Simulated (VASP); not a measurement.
# SrCuSi (P-6m2) in VASP: a series of runs

SrCuSi is run at these levels: PBEsol; tasks: single point.

All numbers are computed with VASP 6.6.1; they aren't measurements. Logs are shortened: lines on timing, memory, paths and dates and some standing lists are left out, and cuts for length are marked.

## Step 1: The cell of the first run

Symmetry: P-6m2, No. 187, hexagonal system. The conventional cell has a = 4.090 Å, b = 4.090 Å, c = 4.668 Å, α = 90.00°, β = 90.00°, γ = 120.00°. Within 4.4 Å of Sr (site symmetry -6m2) lie 6 Cu at 3.32 Å and 6 Si at 3.32 Å and 6 Sr at 4.09 Å. Si (site symmetry -6m2) has 3 Cu at 2.36 Å within 3.1 Å. Within 3.1 Å of Cu (site symmetry -6m2) lie 3 Si at 2.36 Å.

## Step 2: Single point, PBEsol

File INCAR:

```
ALGO = Normal
EDIFF = 1E-6
ENCUT = 600
GGA = PS
GGA_COMPAT = F
ISIF = 2
ISMEAR = 1
LASPH = T
LCHARG = F
LREAL = F
LWAVE = F
NBANDS = 20
NELM = 120
PREC = Accurate
SIGMA = 0.1
```

File KPOINTS:

```
k-points
0
Gamma
  3 3 2
```

File POSCAR:

```
SrCuSi
1.0
    4.0896140000      0.0000000000      0.0000000000
   -2.0448070000      3.5417096157      0.0000000000
    0.0000000000      0.0000000000      4.6678620000
Sr Si Cu
1 1 1
Direct
    0.0000000000      0.0000000000      0.0000000000
    0.6666666667      0.3333333333      0.5000000000
    0.3333333333      0.6666666667      0.5000000000
```

Potentials or basis: VASP PAW PBE potentials, release 64 (Sr_sv, Si, Cu).

Command:

```sh
$ cat potpaw_PBE.64/Sr_sv/POTCAR potpaw_PBE.64/Si/POTCAR potpaw_PBE.64/Cu/POTCAR > POTCAR
$ mpirun -np 1 vasp_std > vasp.out
```

OUTCAR:

```text
EDIFF = 1E-6
   ENCUT = 600
   GGA = PS
   ISIF = 2
   ISMEAR = 1
   LASPH = T
   LREAL = F
   NELM = 120
   PREC = Accurate

 ion  position               nearest neighbor table
   1  0.000  0.000  0.000-   2 3.32   3 3.32   2 3.32   3 3.32   2 3.32   2 3.32   3 3.32   3 3.32
                             2 3.32   2 3.32   3 3.32   3 3.32
   2  0.667  0.333  0.500-   3 2.36   3 2.36   3 2.36   1 3.32   1 3.32   1 3.32   1 3.32   1 3.32
                             1 3.32
   3  0.333  0.667  0.500-   2 2.36   2 2.36   2 2.36   1 3.32   1 3.32   1 3.32   1 3.32   1 3.32
                             1 3.32

  LATTYP: Found a hexagonal cell.
 ALAT       =     4.0896140000
 C/A-ratio  =     1.1413942734

  Lattice vectors:

 A1 = (   4.0896140000,   0.0000000000,   0.0000000000)
 A2 = (  -2.0448070000,   3.5417096157,   0.0000000000)
 A3 = (   0.0000000000,   0.0000000000,   4.6678620000)

Analysis of symmetry for initial positions (statically):
=====================================================================
 Subroutine PRICEL returns:
 Original cell was already a primitive cell.

 Routine SETGRP: Setting up the symmetry group for a
 hexagonal supercell.

 Subroutine GETGRP returns: Found 12 space group operations
 (whereof 12 operations were pure point group operations)
 out of a pool of 24 trial point group operations.

The static configuration has the point symmetry D_3h.

Analysis of symmetry for dynamics (positions and initial velocities):
=====================================================================
 Subroutine PRICEL returns:
 Original cell was already a primitive cell.

 Routine SETGRP: Setting up the symmetry group for a
 hexagonal supercell.

 Subroutine GETGRP returns: Found 12 space group operations
 (whereof 12 operations were pure point group operations)
 out of a pool of 24 trial point group operations.

The dynamic configuration has the point symmetry D_3h.

 Subroutine INISYM returns: Found 12 space group operations
 (whereof 12 operations are pure point group operations),
 and found     1 'primitive' translations

----------------------------------------------------------------------------------------

                                     Primitive cell

  volume of cell :      67.6104

  direct lattice vectors                    reciprocal lattice vectors
     4.089614000  0.000000000  0.000000000     0.244521855  0.141174759  0.000000000
    -2.044807000  3.541709616  0.000000000     0.000000000  0.282349517  0.000000000
     0.000000000  0.000000000  4.667862000     0.000000000  0.000000000  0.214230841

  length of vectors
     4.089614000  4.089614000  4.667862000     0.282349517  0.282349517  0.214230841

  position of ions in fractional coordinates (direct lattice)
     0.000000000  0.000000000  0.000000000
     0.666666667  0.333333333  0.500000000
     0.333333333  0.666666667  0.500000000

  ion indices of the primitive-cell ions
   primitive index   ion index
                 1           1
                 2           2
                 3           3

----------------------------------------------------------------------------------------

 KPOINTS: k-points

Automatic generation of k-mesh.
 Grid dimensions read from file:
 generate k-points for:    3    3    2

 Generating k-lattice:

  Cartesian coordinates                     Fractional coordinates (reciprocal lattice)
     0.081507285  0.047058253  0.000000000     0.333333333  0.000000000  0.000000000
     0.000000000  0.094116506  0.000000000     0.000000000  0.333333333  0.000000000
     0.000000000  0.000000000  0.107115420     0.000000000  0.000000000  0.500000000

  Length of vectors
     0.094116506  0.094116506  0.107115420

  Shift w.r.t. Gamma in fractional coordinates (k-lattice)
     0.000000000  0.000000000  0.000000000

 Subroutine IBZKPT returns following result:
 ===========================================

 Found      6 irreducible k-points:

 Following reciprocal coordinates:
            Coordinates               Weight
  0.000000  0.000000  0.000000      1.000000
  0.333333  0.000000  0.000000      6.000000
  0.333333  0.333333  0.000000      2.000000
  0.000000  0.000000  0.500000      1.000000
  0.333333  0.000000  0.500000      6.000000
  0.333333  0.333333  0.500000      2.000000
   k-points           NKPTS =      6   k-points in BZ     NKDIM =      6   number of bands    NBANDS=     20
   number of dos      NEDOS =    301   number of ions     NIONS =      3
   total plane-waves  NPLWV =  51840
   dimension x,y,z NGX =    36 NGY =   36 NGZ =   40
   dimension x,y,z NGXF=    72 NGYF=   72 NGZF=   80
   ions per type =               1   1   1
   NGX,Y,Z   is equivalent  to a cutoff of  14.63, 14.63, 14.25 a.u.
   NGXF,Y,Z  is equivalent  to a cutoff of  29.27, 29.27, 28.49 a.u.
 SYSTEM =  unknown system
   PREC   = accura    normal or accurate (medium, high low for compatibility)
   ISTART =      0    job   : 0-new  1-cont  2-samecut
   ICHARG =      2    charge: 1-file 2-atom 10-const
   ISPIN  =      1    spin polarized calculation?
   LNONCOLLINEAR =      F non collinear calculations
   LSORBIT =      F    spin-orbit coupling
   LASPH  =      T    aspherical Exc in radial PAW
   ENCUT  =  600.0 eV  44.10 Ry    6.64 a.u.   8.17  8.17  9.32*2*pi/ulx,y,z
   NELM   =    120;   NELMIN=  2; NELMDL= -5     # of ELM steps
   EDIFF  = 0.1E-05   stopping-criterion for ELM
   LREAL  =      F    real-space projection
   EDIFFG = 0.1E-04   stopping-criterion for IOM
   NSW    =      0    number of steps for IOM
   IBRION =     -1    ionic relax: 0-MD 1-quasi-New 2-CG
   NFREE  =      0    steps in history (QN), initial steepest desc. (CG)
   ISIF   =      2    stress and relaxation
   ISYM   =      2    0-nonsym 1-usesym 2-fastsym
   POTIM  = 0.5000    time-step for ionic-motion
   TEBEG  =    0.0;   TEEND  =   0.0 temperature during run
   PSTRESS=    0.0 pullay stress
   NELECT =      25.0000    total number of electrons
   NUPDOWN=      -1.0000    fix difference up-down
   EMIN   =  10.00;   EMAX   =-10.00  energy-range for DOS
   EFERMI =   0.00;   METHOD = LEGACY
   ISMEAR =     1;   SIGMA  =   0.10  broadening in eV -4-tet -1-fermi 0-gaus
   EFERMI_NEDOS =   21; number of points for ismear=-14 and -15
   IALGO  =     38    algorithm
   IMIX   =      4    mixing-type and parameters
     AMIX     =   0.40;   BMIX     =  1.00
     AMIX_MAG =   1.60;   BMIX_MAG =  1.00
  volume/ion in A,a.u.               =      22.54       152.09
  Fermi-wavevector in a.u.,A,eV,Ry     =   1.175034  2.220492 18.785628  1.380705
  Thomas-Fermi vector in A             =   2.311421
   LORBIT       =      0    0 simple, 1 ext, 2 COOP (PROOUT), +10 PAW based schemes
   GGA     = PS    functional components
   LHFCALC =     F    Hartree Fock is set to
   AEXX    =    0.0000 exact exchange contribution
   IVDW    =     0    specifies the selected vdW correction
   LEPSILON=     F    determine dielectric tensor
   LRPA    =     F    only Hartree local field effects (RPA)
 non-spin polarized calculation
 Methfessel and Paxton  Order N= 1 SIGMA  =   0.10
  energy-cutoff  :      600.00
  volume of cell :       67.61
 maximum number of plane-waves:      2281
 NGX is ok and might be reduce to    36
   NGX = 17   NGY = 17   NGZ = 19

 number of electron      25.0000012 magnetization

 Free energy of the ion-electron system (eV)
  ---------------------------------------------------
  ext. energy  EPLUGINS =         0.00000000
  ---------------------------------------------------
  free energy    TOTEN  =       -12.81326288 eV

  energy without entropy =      -12.80468127  energy(sigma->0) =      -12.81040234

 E-fermi :   4.4602     XC(G=0):  -9.8232

 val. band max:        4.4599109187   @ k =   0.3333   0.0000   0.0000
 cond. band min:       4.5483823093   @ k =   0.3333   0.3333   0.0000
 fundamental gap:      0.0884713906
 Fermi energy:         4.4602417012

 k-point     1 :       0.0000    0.0000    0.0000
  band No.  band energies     occupation
      1     -30.7847      2.00000
      2     -12.7867      2.00000
      3     -12.7867      2.00000
      4     -12.7823      2.00000
      5      -4.5446      2.00000
      6       0.4999      2.00000
[... 12 lines left out ...]
     19       9.2382      0.00000
     20      10.1296      0.00000

 k-point     2 :       0.3333    0.0000    0.0000
  band No.  band energies     occupation
      1     -30.7703      2.00000
      2     -13.0054      2.00000
      3     -12.8346      2.00000
      4     -12.7455      2.00000
      5      -3.4319      2.00000
      6       0.0878      2.00000
[... 12 lines left out ...]
     19       9.6464      0.00000
     20      12.1188      0.00000

 k-point     3 :       0.3333    0.3333    0.0000
  band No.  band energies     occupation
      1     -30.7631      2.00000
      2     -12.9901      2.00000
      3     -12.9812      2.00000
      4     -12.7269      2.00000
      5      -2.6088      2.00000
      6       0.3531      2.00000
[... 12 lines left out ...]
     19      11.8977      0.00000
     20      12.5057      0.00000

 k-point     4 :       0.0000    0.0000    0.5000
  band No.  band energies     occupation
      1     -30.7827      2.00000
      2     -12.8850      2.00000
      3     -12.7815      2.00000
      4     -12.7815      2.00000
      5      -3.8349      2.00000
      6       0.4725      2.00000
[... 12 lines left out ...]
     19       8.5646      0.00000
     20      10.0096      0.00000

 k-point     5 :       0.3333    0.0000    0.5000
  band No.  band energies     occupation
      1     -30.7686      2.00000
      2     -12.9876      2.00000
      3     -12.8290      2.00000
      4     -12.8204      2.00000
      5      -3.2134      2.00000
      6       0.3776      2.00000
[... 12 lines left out ...]
     19      10.9201      0.00000
     20      11.1861      0.00000

 k-point     6 :       0.3333    0.3333    0.5000
  band No.  band energies     occupation
      1     -30.7615      2.00000
      2     -12.9751      2.00000
      3     -12.9674      2.00000
      4     -12.7885      2.00000
      5      -2.6759      2.00000
      6       0.1321      2.00000
[... 12 lines left out ...]
     19      10.8551      0.00000
     20      10.8730      0.00000

------------------------ aborting loop because EDIFF is reached ----------------------------------------

  FORCE on cell =-STRESS in cart. coord.  units (eV):
  Direction    XX          YY          ZZ          XY          YZ          ZX
  --------------------------------------------------------------------------------------
  -------------------------------------------------------------------------------------
  Total       -0.6810518     -0.6810518     -0.8413065      0.0000000      0.0000000      0.0000000
  in kB      -16.1390317    -16.1390317    -19.9366201      0.0000000      0.0000000      0.0000000
  external PRESSURE =     -17.4048945 kB  Pullay stress =       0.0000000 kB

 VOLUME and BASIS-vectors are now :
 -----------------------------------------------------------------------------
  energy-cutoff  :      600.00
  volume of cell :       67.61
      direct lattice vectors                 reciprocal lattice vectors
     4.089614000  0.000000000  0.000000000     0.244521855  0.141174759  0.000000000
    -2.044807000  3.541709616  0.000000000     0.000000000  0.282349517  0.000000000
     0.000000000  0.000000000  4.667862000     0.000000000  0.000000000  0.214230841

 POSITION                                       TOTAL-FORCE (eV/Angst)
 -----------------------------------------------------------------------------------
      0.00000      0.00000      0.00000        -0.000000      0.000000      0.000000
      2.04481      1.18057      2.33393         0.000000      0.000000      0.000000
     -0.00000      2.36114      2.33393        -0.000000      0.000000      0.000000
 -----------------------------------------------------------------------------------
    total drift:                                0.000001     -0.000001     -0.000000

  FREE ENERGIE OF THE ION-ELECTRON SYSTEM (eV)
  ---------------------------------------------------
  free  energy   TOTEN  =       -12.8132628810 eV

  energy  without entropy=      -12.8046812725  energy(sigma->0) =      -12.81040234
```

It took 17 s on 1 thread of AMD EPYC 7R43 (Zen 3), shared host; peak memory 0.18 GiB.

Results:

```yaml
Free_energy: -12.8133 eV
Pressure: -1.7 GPa
Band_gap_on_the_k_mesh: zero (an odd number of electrons rules out a gap without spin polarisation)
```

Stress tensor (GPa, compression positive):
```
-1.61  0.00  0.00
 0.00 -1.61  0.00
 0.00  0.00 -1.99
```

Levels at points of the mesh, in eV from the Fermi level:
| k point | band 10 | band 11 | band 12 | band 13 | band 14 | band 15 |
| --- | --- | --- | --- | --- | --- | --- |
| (0.00, 0.00, 0.00) | -3.27 | -0.91 | 0.47 | 0.87 | 0.87 | 2.96 |
| (0.00, 0.00, 0.50) | -3.30 | -3.15 | 1.79 | 1.79 | 3.02 | 3.02 |

Caveat: the k points lie up to 0.67 Å⁻¹ apart, too coarse for converged energies and pressures of a metal; the PAW data sets were made with another functional, which shifts forces and pressure a little.

[end of part 1 of 2]
